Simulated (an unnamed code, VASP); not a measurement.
## GeS: VASP beside the unnamed code

One calculation is typed for both programs; each brings its own data sets. How far apart do they land? The cell is taken from a series of runs on this material, whose earlier steps may have relaxed, scaled, displaced or heated it; both programs get it as it stands.

Program: the unnamed code. Level of theory: plane waves, with VASP 6.6.1 beside it; PBE with D3(BJ). Results are calculated unless marked as measured.

### 1. The structure

The structure is orthorhombic, space group Pnma (No. 62). The conventional cell has a = 10.656 Å, b = 3.683 Å, c = 4.352 Å, α = 90.00°, β = 90.00°, γ = 90.00°. S has 3 Ge at 2.46 Å nearest. Nearest to Ge lie 3 S at 2.46 Å. Farther neighbours and most contacts between anions are not listed.

### 2. The unnamed code: relaxation of cell and atoms, PBE with D3(BJ), pair 1

The unnamed code runs on its PAW soft_1 files.

The relaxed volume is the usual yardstick between codes: in a stiff, nearly cubic crystal its relative difference is about their pressure difference at one cell divided by the bulk modulus.

input.yaml reads:

```yaml
crystal:
  lattice:
    - [10.6562111067, 0.0, 0.0]
    - [0.0, 3.6834448744, 0.0]
    - [0.0, 0.0, 4.3521643674]
  atoms:
    - { symbol: S, position: [0.849476526, 0.25, 0.4950958894] }
    - { symbol: S, position: [0.650523474, 0.75, -0.0049041106] }
    - { symbol: S, position: [0.349476526, 0.25, 1.0049041106] }
    - { symbol: S, position: [0.150523474, 0.75, 0.5049041106] }
    - { symbol: Ge, position: [0.1244816841, 0.25, 0.1347367158] }
    - { symbol: Ge, position: [0.3755183159, 0.75, 0.6347367158] }
    - { symbol: Ge, position: [0.6244816841, 0.25, 0.3652632842] }
    - { symbol: Ge, position: [0.8755183159, 0.75, 0.8652632842] }
kpoints:
  mp_grid: { grid: [4, 8, 8] }
hamiltonian:
  xc: pbe
  dispersion: d3bj
  pseudopotentials: { kind: paw, paw: { folder: soft_1 } }
scf:
  occupations: { method: fixed }
output:
  forces: true
  stress: true
  eigenvalues: true
relax:
  adjacent_minimum: "off"
  f_tol: 0.001
  max_steps: 60
  cell: { stress_tol: 0.01 }
```

On the command line:

```sh
> dft run input.yaml --threads 8 --pin off --max-ram 16384MiB --backend cpu --events-out ev --progress --plain --runs-dir out
```

Numbers of over 12 decimals in the logs are rounded to 6 here.

The log of the run:

```text
Engine: dft, aarch64-unknown-linux-gnu
Pseudopotentials: kind: paw
Pseudopotential: S, paw, valence charge 6, recommended cutoff 420 eV (normal), soft_1/S.paw
Pseudopotential: Ge, paw, valence charge 14, recommended cutoff 420 eV (normal), soft_1/Ge.paw
Functional definition: PBE
  parameter kappa = 0.804
  parameter beta = 0.066725
  exchange = pbe_x(kappa = kappa, mu = beta*pi^2/3)
  correlation = pbe_c(beta = beta)
Crystal: 8 atoms, lattice volume = 170.829 Å³
Basis set: ecut = 420 eV, 3353 PW (Γ), exchange–correlation on 144×50×60 points (8 copies of the dense FFT grid, shifted against one another)
Bands: 48, of which v1, the nominal top of the filled ones, is band 40 counted from 1 (39 counted from 0)
Symmetry: 8 space group operations
Space group: Pnma (ITA 62), of the structure as read, at distance tolerance 5.5e-5 Å
k-points: 75 of 256
Non-local potential: S, projectors of the file, l = 0: 2, l = 1: 2, l = 2: 1
Non-local potential: Ge, projectors of the file, l = 0: 2, l = 1: 2, l = 2: 3, l = 3: 1
PAW form: soft (Blöchl's): semilocal exchange-correlation on the pseudo side does not see the compensation charge
PAW one-centre angular grid: S, 110 points (default); XC on 64 Gauss nodes
PAW one-centre angular grid: Ge, 590 points (default); XC on 64 Gauss nodes
Initial density: superposition of atomic densities (chi_scale 0.1, normalization cell, long waves kept (reshape's long-wave potential 0.02 eV rms))
Initial wavefunctions: pseudopotential atomic-orbital guess
Functional: x = pbe(κ = 0.804, μ = 0.219515), c = pbe(β = 0.066725)
SCF iter   1: F=—  HF=-20793.198313 eV  |F-HF|=—  |Δ(HF+E_count)|=         —  Δρ=2.89e-2  dr2=1.16e0  ethr=3.10e-3  ⟨swp⟩=5.0  Hψ=12380  notcnv=0  defer=373
preconditioner: auto → Resta (q_TF=auto, 2.404 Å⁻¹)  ε∞=2.9  [insulator: Δε(μ)=1.340 eV  Ē_g=18.437 eV  n_scr=44 (ndim 8)  ℏωp=25.4 eV  f_vac=0.000  ε∞_Penn≈2.9]
SCF iter   2: F=—  HF=-20792.988852 eV  |F-HF|=—  |Δ(HF+E_count)|=   2.09e-1  Δρ=1.51e-2  dr2=3.02e-1  ethr=1.45e-3  ⟨swp⟩=2.0  Hψ=4371  notcnv=0  defer=429
SCF iter   3: F=—  HF=-20792.962632 eV  |F-HF|=—  |Δ(HF+E_count)|=   2.62e-2  Δρ=2.57e-3  dr2=1.01e-2  ethr=3.77e-4  ⟨swp⟩=3.0  Hψ=6549  notcnv=0  defer=434
SCF iter   4: F=—  HF=-20792.960185 eV  |F-HF|=—  |Δ(HF+E_count)|=   2.45e-3  Δρ=1.02e-3  dr2=1.56e-3  ethr=1.26e-5  ⟨swp⟩=2.9  Hψ=6661  notcnv=0  defer=440
SCF iter   5: F=—  HF=-20792.960776 eV  |F-HF|=—  |Δ(HF+E_count)|=   5.90e-4  Δρ=3.19e-4  dr2=1.76e-4  ethr=1.94e-6  ⟨swp⟩=2.0  Hψ=6534  notcnv=0  defer=440
SCF iter   6: F=—  HF=-20792.960888 eV  |F-HF|=—  |Δ(HF+E_count)|=   1.13e-4  Δρ=1.23e-4  dr2=2.24e-5  ethr=2.20e-7  ⟨swp⟩=2.7  Hψ=6232  notcnv=0  defer=374
SCF iter   7: F=—  HF=-20792.961142 eV  |F-HF|=—  |Δ(HF+E_count)|=   2.54e-4  Δρ=2.87e-5  dr2=1.58e-6  ethr=2.80e-8  ⟨swp⟩=2.0  Hψ=5100  notcnv=0  defer=263
SCF iter   8: F=-20792.961144 eV  HF=-20792.961144 eV  |F-HF|=7.17e-8  |Δ(HF+E_count)|=   1.59e-6  Δρ=6.74e-6  dr2=6.19e-8  ethr=1.25e-10  ⟨swp⟩=12.0  Hψ=20437  notcnv=0
WARN: dispersion: an atom stands within reach of a switch of its C6 between two reference coordination numbers of its element: through that C6 alone, e_disp changes by 0.025 eV or more while the distances to its neighbours run over a stretch of 0.05 Å that contains this geometry (sites counted from 0 in the run's list of atoms or, in a supercell that it derives, in that cell's: here a list of 8) — site 4 (Ge): coordination number 3.303 (about 3.11 to 3.50 with every neighbour 0.05 Å farther or nearer), switch near 3.408 between the references 2.919 (weight 0.69) and 3.897 (weight 0.31), e_disp changing by some 0.03 eV; [rest of the remark cut]
[...]
preconditioner: auto → Resta (q_TF=auto, 2.404 Å⁻¹)  ε∞=3.0  [insulator: Δε(μ)=1.266 eV  Ē_g=18.134 eV  n_scr=44 (ndim 8)  ℏωp=25.4 eV  f_vac=0.000  ε∞_Penn≈3.0]
SCF iter   2: F=—  HF=-20792.961163 eV  |F-HF|=—  |Δ(HF+E_count)|=   2.32e-4  Δρ=7.65e-6  dr2=3.12e-9  ethr=1.35e-11  ⟨swp⟩=4.5  Hψ=10147  notcnv=0  defer=411
SCF iter   3: F=—  HF=-20792.961164 eV  |F-HF|=—  |Δ(HF+E_count)|=   1.13e-6  Δρ=3.31e-6  dr2=5.12e-10  ethr=3.91e-12  ⟨swp⟩=2.0  Hψ=4255  notcnv=0  defer=411
SCF iter   4: F=—  HF=-20792.961165 eV  |F-HF|=—  |Δ(HF+E_count)|=   2.59e-7  Δρ=1.14e-7  dr2=1.53e-11  ethr=1.00e-12  ⟨swp⟩=2.9  Hψ=6418  notcnv=0  defer=411
SCF iter   5: F=-20792.961165 eV  HF=-20792.961165 eV  |F-HF|=7.28e-12  |Δ(HF+E_count)|=  1.16e-10  Δρ=3.43e-8  dr2=2.07e-12  ethr=1.00e-12  ⟨swp⟩=13.9  Hψ=22007  notcnv=0
WARN: dispersion: an atom stands within reach of a switch of its C6 between two reference coordination numbers of its element: through that C6 alone, e_disp changes by 0.025 eV or more while the distances to its neighbours run over a stretch of 0.05 Å that contains this geometry (sites counted from 0 in the run's list of atoms or, in a supercell that it derives, in that cell's: here a list of 8) — site 4 (Ge): coordination number 3.302 (about 3.11 to 3.50 with every neighbour 0.05 Å farther or nearer), switch near 3.408 between the references 2.919 (weight 0.70) and 3.897 (weight 0.30), e_disp changing by some 0.03 eV; [rest of the remark cut]
SCF 6 converged in 5 iterations: F = -20792.961165 eV  dr2 = 2.07e-12
relax step   6: F+E_penalty+E_count = -20792.96116452 eV  Δ(F+E_penalty+E_count) = -8.393e-6 eV  max|allowed force component| = 4.918e-4 eV/Å  Δτ_max = 0.0000 Å  P = +0.005 GPa  Ω = 170.876 Å³  stress off target by 7.12e-3 GPa  SCF on the basis re-selected at this cell (its energy is not comparable with the rows above)  (5 SCF iters)
basis re-selected at this cell: Δ(F+E_penalty+E_count) = -8.393e-6 eV, ΔP = +0.000 GPa vs the last step (what re-selecting the basis moved, of the pressure what is left beyond the Pulay correction that the steps carried, after the strain that the cell walked since its last selection, with what the two solves' SCF thresholds leave and, on support functions, any second-order correction that the steps lacked; it is no m [...]
dispersion: the relaxed geometry stands within reach of a switch of an atom's C6, across which e_disp changes (each atom's share, over what another start of this relaxation can change, counted as every distance, since the cell relaxes too: site 4 (Ge), some 0.03 eV, crossed with nearer neighbours; site 5 (Ge), some 0.03 eV, crossed with nearer neighbours; site 6 (Ge), some 0.03 eV, crossed with nearer neighbours; site 7 (Ge), some 0.03 eV, crossed with nearer neighbours; some 0.12 eV in sum): a start on the other side of the switch can end at another minimum, lower or higher, and the walk did not compare the two: [rest of the remark cut]
SCF converged after 5 iterations
Free energy (F): -20792.961165 eV
Harris-Foulkes:  -20792.961165 eV  (|F-HF|=7.28e-12)
Internal energy: -20792.961165 eV  (E = F + TS)
E sigma→0 (E₀):  -20792.961165 eV
Fermi energy:    6.954579 eV
--- Per-component energies (eV) ---
  E_band       = -637.070328
  E_kinetic    = 783.853983
  E_local      = -9540.624144  (includes V_loc(G=0)·N_el)
  E_nonlocal   = 989.215766
  E_hartree    = 4439.887170
  E_xc         = -642.156249
  E_vxc        = -589.623682  (∫ρ·V_xc dr)
  E_paw        = -10462.282700  (= ΣΔE_a)
  E_vpaw       = -1159.666668  (= ΣTr[D̂ρ^β])
  E_aug_tail   = 0.000069  (compensation charges beyond the density's cutoff)
  E_ewald      = -6358.236325
  E_disp       = -2.618734  (pairwise vdW)
  E_smearing   = -0.000000  (= −TS)
  E_closure    = -0.000000  (closes the sum)
  Σ components = -20792.961165   (vs F -20792.961165, Δ=0.00e0)
--- Forces (eV/Å), atoms counted from 1 ---
  atom   1  S      0.00042822    -0.00000000    -0.00019611
  atom   2  S     -0.00042822    -0.00000000    -0.00019611
  atom   3  S      0.00042822     0.00000000     0.00019611
  atom   4  S     -0.00042822     0.00000000     0.00019611
  atom   5  Ge    -0.00049179    -0.00000000    -0.00037082
  atom   6  Ge     0.00049179    -0.00000000    -0.00037082
  atom   7  Ge    -0.00049179     0.00000000     0.00037082
  atom   8  Ge     0.00049179     0.00000000     0.00037082
  max |Σ_I F_I| component: 2.17e-19 eV/Å
--- Stress (GPa, compression-positive) ---
        0.005202      -0.000000      -0.000000
       -0.000000       0.004120      -0.000000
       -0.000000      -0.000000       0.007121
  P = ⅓ Tr σ = 0.0055 GPa (0.055 kbar)
--- Band table (eV; the first three rows and the last of 75) ---
  k-point 0: bands = [... 36 lower, 5.4227, 6.1581, 6.2666, 6.9546, 8.2202, 9.7122, 9.8248, 10.0342, ... 4 higher]
  k-point 1: bands = [... 36 lower, 5.4083, 5.9890, 6.4083, 6.9115, 8.2739, 9.6317, 9.8275, 9.9333, ... 4 higher]
  k-point 2: bands = [... 36 lower, 5.5253, 6.0001, 6.7140, 6.9005, 8.5863, 8.9008, 9.4917, 9.8054, ... 4 higher]
  k-point 74: bands = [... 36 lower, 5.6311, 5.6311, 5.6311, 5.6311, 9.9508, 9.9508, 9.9508, 9.9508, ... 4 higher]
--- Relaxed structure (5 steps of the walk, 4 accepted, 1 SCFs on fresh bases) ---
  F+E_penalty+E_count = -20792.96116452 eV   max|allowed force component| = 4.918e-4 eV/Å   (the final SCF, on the basis selected at the relaxed cell)
  cell:  # Å, volume = 170.8756 Å³
    - [10.658319, 0, 0]
    - [0, 3.681964, 0]
    - [0, 0, 4.354235]
  atoms:
    - { symbol: S, position: [0.849380, 0.250000, 0.494817] }
    - { symbol: S, position: [0.650620, 0.750000, -0.00518321] }
    - { symbol: S, position: [0.349380, 0.250000, 1.005183] }
    - { symbol: S, position: [0.150620, 0.750000, 0.505183] }
    - { symbol: Ge, position: [0.124465, 0.250000, 0.135016] }
    - { symbol: Ge, position: [0.375535, 0.750000, 0.635016] }
    - { symbol: Ge, position: [0.624465, 0.250000, 0.364984] }
    - { symbol: Ge, position: [0.875535, 0.750000, 0.864984] }
```

Wall time 29 s (8 threads of Arm Neoverse V2, shared host); peak memory 0.95 GiB.

The column dr2 measures how far the density is from self-consistency, as an energy; F and HF (Harris–Foulkes) agree once it is small.

(Continued in part 2 of 2.)

[Lines on the potential files, build, host, timing and source positions are cut from VASP's logs without a mark.]

[Logs are printed without paths, hosts, clocks, repeated set-up lines and the standing remarks that a program may print on its own settings, such as how far it seeks lower states.]

[Hosts, paths, dates, database ids (printed as entryN), source tags and the programs' standing remarks are cut or masked in the printed files.]

[VASP runs that did not converge can be left out without a line of their own.]
